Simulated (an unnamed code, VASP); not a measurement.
# WS2 (Tungstenite): VASP beside the unnamed code

Aim: how closely do two programs agree when they are given the same cell, functional and k mesh? The two relaxations start from unlike cells of this crystal (the structure described is the unnamed code's start), so only their ends are compared.

Method: plane waves, with VASP 6.6.1 beside it; PBE, in the unnamed code.

## Step 1: The starting structure

Symmetry: P6_3/mmc, No. 194, hexagonal system. Conventional cell: a = 3.146 Å, b = 3.146 Å, c = 12.698 Å, α = 90.00°, β = 90.00°, γ = 120.00°. Nearest to W lie 6 S at 2.40 Å. Nearest to S lie 3 W at 2.40 Å. Farther neighbours and most contacts between anions are not listed.

Structure file:

```cif
data_structure
_symmetry_space_group_name_H-M 'P 1'
_symmetry_Int_Tables_number 1
_cell_length_a 3.1461
_cell_length_b 3.1461
_cell_length_c 12.6985
_cell_angle_alpha 90.000
_cell_angle_beta 90.000
_cell_angle_gamma 120.000
_cell_volume 108.85
loop_
_atom_site_label
_atom_site_type_symbol
_atom_site_fract_x
_atom_site_fract_y
_atom_site_fract_z
_atom_site_occupancy
W1 W 0.33333 0.66667 0.25000 1
W2 W 0.66667 0.33333 0.75000 1
S3 S 0.33333 0.66667 0.62655 1
S4 S 0.66667 0.33333 0.12655 1
S5 S 0.33333 0.66667 0.87345 1
S6 S 0.66667 0.33333 0.37345 1
```

## Step 2: VASP: relaxation of cell and atoms, PBE

The relaxed volume is the usual yardstick between codes: in a stiff, nearly cubic crystal its relative difference is about their pressure difference at one cell divided by the bulk modulus.

Lines of VASP's logs that name or quote its potential files are left out.

Contents of INCAR:

```
SYSTEM = WS2
PREC = Accurate
ENCUT = 600
EDIFF = 1E-07
NELM = 120
ISMEAR = 0
SIGMA = 0.01
LREAL = .FALSE.
ALGO = Normal
GGA = PE
NBANDS = 24
LASPH = .TRUE.
LORBIT = 11
LWAVE = .FALSE.
LCHARG = .FALSE.
ISIF = 3
IBRION = 2
NSW = 80
EDIFFG = -0.005
GGA_COMPAT = .FALSE.
NELMIN = 4
EFERMI = MIDGAP
KPAR = 2
```

Contents of POSCAR:

```
WS2
1.0
    3.1823708164      0.0000000000      0.0000000000
   -1.5911854082      2.7560147957      0.0000000000
    0.0000000000      0.0000000000     14.4618303944
W S
2 4
Direct
    0.3333331498      0.6666664832      0.2500000000
    0.6666664832      0.3333331498      0.7500000000
    0.3333331498      0.6666664832      0.6414580204
    0.6666664832      0.3333331498      0.1414580204
    0.3333331498      0.6666664832      0.8585419796
    0.6666664832      0.3333331498      0.3585419796
```

Contents of KPOINTS:

```
Automatic mesh
0
Gamma
9 9 2
0 0 0
```

PAW data sets: W and S (PBE family, release 64).

Launch:

```bash
$ mpirun -np 2 vasp_std
```

Numbers of over 12 decimals in the logs are rounded to 6 here.

The log of the run:

```text
[banner, memory and clock lines left out]
running    2 mpi-ranks, on    1 nodes
 distrk:  each k-point on    1 cores,    2 groups
 distr:  one band on    1 cores,    1 groups

 POSCAR found type information on POSCAR W S
 POSCAR found :  2 types and       6 ions
 LDA part: xc-table for (Slater+PW92), standard interpolation
 POSCAR, INCAR and KPOINTS ok, starting setup
 FFT: planning ... GRIDC
 FFT: planning ... GRID_SOFT
 FFT: planning ... GRID
 WAVECAR not read
 entering main loop
       N       E                     dE             d eps       ncg     rms          rms(c)
DAV:   1     0.220985985329E+03    0.22099E+03   -0.17165E+04  1152   0.146E+03
DAV:   2    -0.316346461709E+02   -0.25262E+03   -0.24433E+03  1608   0.297E+02
DAV:   3    -0.499671377777E+02   -0.18332E+02   -0.18191E+02  1568   0.770E+01
DAV:   4    -0.503959234790E+02   -0.42879E+00   -0.42762E+00  1576   0.130E+01
DAV:   5    -0.504079087472E+02   -0.11985E-01   -0.11978E-01  1584   0.197E+00    0.385E+01
DAV:   6    -0.478898218895E+02    0.25181E+01   -0.12051E+01  1704   0.171E+01    0.174E+01
DAV:   7    -0.475864468768E+02    0.30338E+00   -0.32822E+00  1576   0.104E+01    0.881E+00
DAV:   8    -0.474672029683E+02    0.11924E+00   -0.42066E-01  1624   0.408E+00    0.124E+00
DAV:   9    -0.474629079257E+02    0.42950E-02   -0.65703E-02  1632   0.134E+00    0.488E-01
DAV:  10    -0.474618622883E+02    0.10456E-02   -0.13556E-02  1624   0.671E-01    0.378E-01
DAV:  11    -0.474620424604E+02   -0.18017E-03   -0.19682E-03  1656   0.273E-01    0.109E-01
DAV:  12    -0.474620858555E+02   -0.43395E-04   -0.61925E-04  1576   0.156E-01    0.534E-02
DAV:  13    -0.474621011240E+02   -0.15269E-04   -0.47876E-05  1568   0.452E-02    0.200E-02
DAV:  14    -0.474621022050E+02   -0.10811E-05   -0.35027E-06  1432   0.112E-02    0.382E-03
DAV:  15    -0.474621024808E+02   -0.27579E-06   -0.62362E-07  1488   0.540E-03    0.426E-03
DAV:  16    -0.474621025977E+02   -0.11690E-06   -0.77687E-08   960   0.150E-03    0.251E-03
DAV:  17    -0.474621026631E+02   -0.65380E-07   -0.59540E-08   984   0.172E-03
   1 F= -.47462103E+02 E0= -.47462103E+02  d E =-.474621E+02
 curvature:   0.00 expect dE= 0.000E+00 dE for cont linesearch  0.000E+00
 trial: gam= 0.00000 g(F)=  0.101E-06 g(S)=  0.838E-05 ort = 0.000E+00 (trialstep = 0.100E+01)
 search vector abs. value=  0.848E-05
 bond charge predicted
       N       E                     dE             d eps       ncg     rms          rms(c)
DAV:   1    -0.474621201721E+02   -0.17574E-04   -0.56732E-04  1336   0.123E-01    0.373E-02
DAV:   2    -0.474621079951E+02    0.12177E-04   -0.22774E-05  1352   0.292E-02    0.195E-02
DAV:   3    -0.474621037578E+02    0.42373E-05   -0.90406E-06  1376   0.128E-02    0.768E-03
DAV:   4    -0.474621026345E+02    0.11233E-05   -0.15561E-06  1440   0.560E-03    0.407E-03
DAV:   5    -0.474621023209E+02    0.31359E-06   -0.12990E-07   864   0.208E-03    0.182E-03
DAV:   6    -0.474621019854E+02    0.33546E-06   -0.90004E-08   784   0.160E-03    0.532E-04
DAV:   7    -0.474621019683E+02    0.17130E-07   -0.16990E-08   752   0.769E-04
   2 F= -.47462102E+02 E0= -.47462102E+02  d E =0.694834E-06
 trial-energy change:    0.000001  1 .order   -0.000001   -0.000008    0.000006
 step:   0.3967(harm=  0.5803)  dis= 0.00001  next Energy=   -47.462104 (dE=-0.156E-05)
 bond charge predicted
       N       E                     dE             d eps       ncg     rms          rms(c)
DAV:   1    -0.474621088544E+02   -0.68690E-05   -0.20737E-04  1312   0.745E-02    0.226E-02
DAV:   2    -0.474621046711E+02    0.41833E-05   -0.82887E-06  1312   0.178E-02    0.116E-02
DAV:   3    -0.474621035385E+02    0.11325E-05   -0.32704E-06  1368   0.771E-03    0.454E-03
DAV:   4    -0.474621037268E+02   -0.18829E-06   -0.55285E-07  1440   0.333E-03    0.245E-03
DAV:   5    -0.474621039392E+02   -0.21236E-06   -0.44075E-08   704   0.122E-03    0.105E-03
DAV:   6    -0.474621041194E+02   -0.18018E-06   -0.30697E-08   672   0.931E-04    0.336E-04
DAV:   7    -0.474621041330E+02   -0.13617E-07   -0.63508E-09   672   0.479E-04
   3 F= -.47462104E+02 E0= -.47462104E+02  d E =-.146987E-05
 curvature:  -0.23 expect dE=-0.984E-06 dE for cont linesearch -0.167E-06
 trial: gam= 0.20499 g(F)=  0.299E-05 g(S)=  0.120E-05 ort = 0.246E-05 (trialstep = 0.879E+00)
 search vector abs. value=  0.556E-05
 reached required accuracy - stopping structural energy minimisation
```

OUTCAR, selected parts (step 2):

```text
ion  position               nearest neighbor table
   1  0.333  0.667  0.250-   4 2.42   6 2.42   4 2.42   6 2.42   4 2.42   6 2.42
   2  0.667  0.333  0.750-   3 2.42   5 2.42   3 2.42   5 2.42   3 2.42   5 2.42
   3  0.333  0.667  0.641-   2 2.42   2 2.42   2 2.42
   4  0.667  0.333  0.141-   1 2.42   1 2.42   1 2.42
   5  0.333  0.667  0.859-   2 2.42   2 2.42   2 2.42
   6  0.667  0.333  0.359-   1 2.42   1 2.42   1 2.42

  LATTYP: Found a hexagonal cell.
 ALAT       =     3.1823708164
 C/A-ratio  =     4.5443574080

 Subroutine GETGRP returns: Found 24 space group operations
 (whereof 12 operations were pure point group operations)

The static configuration has the point symmetry D_3d.
 The point group associated with its full space group is D_6h.

 Found     24 irreducible k-points:

   k-points           NKPTS =     24   k-points in BZ     NKDIM =     24   number of bands    NBANDS=     24

   dimension x,y,z NGX =    28 NGY =   28 NGZ =  120
   dimension x,y,z NGXF=    56 NGYF=   56 NGZF=  240

   ENCUT  =  600.0 eV  44.10 Ry    6.64 a.u.   6.36  6.36 28.88*2*pi/ulx,y,z

   NELECT =      36.0000    total number of electrons

 k-points in reciprocal lattice and weights: Automatic mesh
   0.00000000  0.00000000  0.00000000       0.006
   0.11111111  0.00000000  0.00000000       0.037
   0.22222222  0.00000000  0.00000000       0.037
   0.33333333  0.00000000  0.00000000       0.037
   0.44444444  0.00000000  0.00000000       0.037
   0.11111111  0.11111111  0.00000000       0.037
   0.22222222  0.11111111  0.00000000       0.074
   0.33333333  0.11111111  0.00000000       0.074
   0.44444444  0.11111111  0.00000000       0.037
[...]
0.33333333  0.22222222  0.50000000       0.074
   0.33333333  0.33333333  0.50000000       0.012

 average (electrostatic) potential at core
       1 -41.8299       2 -41.8299       3 -87.5474       4 -87.5474       5 -87.5474
       6 -87.5474

 E-fermi :   4.9174

 k-point     1 :       0.0000    0.0000    0.0000
  band No.  band energies     occupation
    ...
     14       2.3018      2.00000
     15       2.3056      2.00000
     16       2.3056      2.00000
     17       3.6152      2.00000
     18       4.1088      2.00000
     19       6.7978      0.00000
     20       6.7978      0.00000
     21       6.7993      0.00000
     22       6.7993      0.00000
     23       6.9389      0.00000
    ...

 k-point     2 :       0.1111    0.0000    0.0000
  band No.  band energies     occupation
    ...
     14       2.0037      2.00000
     15       2.4175      2.00000
     16       2.7197      2.00000
     17       3.5643      2.00000
     18       3.9078      2.00000
     19       6.4272      0.00000
     20       6.6391      0.00000
     21       6.6539      0.00000
     22       6.7114      0.00000
     23       6.7638      0.00000
    ...

 k-point     3 :       0.2222    0.0000    0.0000
  band No.  band energies     occupation
    ...
     14       1.7692      2.00000
     15       2.2142      2.00000
     16       2.5071      2.00000
     17       3.1713      2.00000
     18       3.2536      2.00000
     19       5.9845      0.00000
     20       6.4477      0.00000
     21       6.4774      0.00000
     22       6.5032      0.00000
     23       6.8151      0.00000
    ...

  Total       -0.0052832     -0.0052832      0.0096959      0.0000000      0.0000000     -0.0000000
  in kB       -0.0667255     -0.0667255      0.1224568      0.0000000      0.0000000     -0.0000000
  external PRESSURE =      -0.0036647 kB  Pullay stress =       0.0000000 kB

  energy-cutoff  :      600.00
  volume of cell :      126.86
      direct lattice vectors                 reciprocal lattice vectors
     3.182432678  0.000000000  0.000000000     0.314225029  0.181417851 -0.000000000
    -1.591216339  2.756068370 -0.000000000     0.000000000  0.362835701 -0.000000000
     0.000000000  0.000000000 14.463265285     0.000000000  0.000000000  0.069140680

 POSITION                                       TOTAL-FORCE (eV/Angst)
 -----------------------------------------------------------------------------------
     -0.00000      1.83738      3.61582        -0.000000     -0.000000     -0.000000
      1.59122      0.91869     10.84745        -0.000000      0.000000     -0.000000
     -0.00000      1.83738      9.27759        -0.000000     -0.000000      0.003936
      1.59122      0.91869      2.04596         0.000000      0.000000      0.003936
     -0.00000      1.83738     12.41731         0.000000     -0.000000     -0.003936
      1.59122      0.91869      5.18567         0.000000      0.000000     -0.003936
 -----------------------------------------------------------------------------------
    total drift:                                0.000623      0.001079      0.000000

  FREE ENERGIE OF THE ION-ELECTRON SYSTEM (eV)
  ---------------------------------------------------
  free  energy   TOTEN  =       -47.4621041330 eV

  energy  without entropy=      -47.4621041330  energy(sigma->0) =      -47.46210413

 reached required accuracy - stopping structural energy minimisation

 total charge
# of ion       s       p       d       tot
------------------------------------------
    1        0.561   0.701   4.218   5.480
    2        0.561   0.701   4.218   5.480
    3        1.359   2.357   0.000   3.716
    4        1.359   2.357   0.000   3.716
    5        1.359   2.357   0.000   3.716
    6        1.359   2.357   0.000   3.716
--------------------------------------------------
tot          6.556  10.833   8.435  25.824

[... 3 further parts left out ...]
```

CONTCAR:

```
WS2
   1.00000000000000
     3.1824326782837744    0.0000000000000000    0.0000000000000000
    -1.5912163391418872    2.7560683697109529   -0.0000000000000000
     0.0000000000000000    0.0000000000000000   14.4632652848580605
  W               S
     2     4
Direct
     0.3333331497999978    0.6666664831999967    0.2500000000000000
     0.6666664831999967    0.3333331497999978    0.7500000000000000
     0.3333331497999978    0.6666664831999967    0.6414589764446129
     0.6666664831999967    0.3333331497999978    0.1414589764446130
     0.3333331497999978    0.6666664831999967    0.8585410235553871
     0.6666664831999967    0.3333331497999978    0.3585410235553870
```

This run has no spin polarisation, so a moment on W, if there is one, isn't seen. The data set W keeps the semicore shell frozen, which is cheaper and a little less accurate.

[end of part 1 of 2]

[Lines on the potential files, build, host, timing and source positions are cut from VASP's logs without a mark.]

[Logs are printed without paths, hosts, clocks, repeated set-up lines and the standing remarks that a program may print on its own settings, such as how far it seeks lower states.]

[Hosts, paths, dates, database ids (printed as entryN), source tags and the programs' standing remarks are cut or masked in the printed files.]

[VASP runs that did not converge can be left out without a line of their own.]
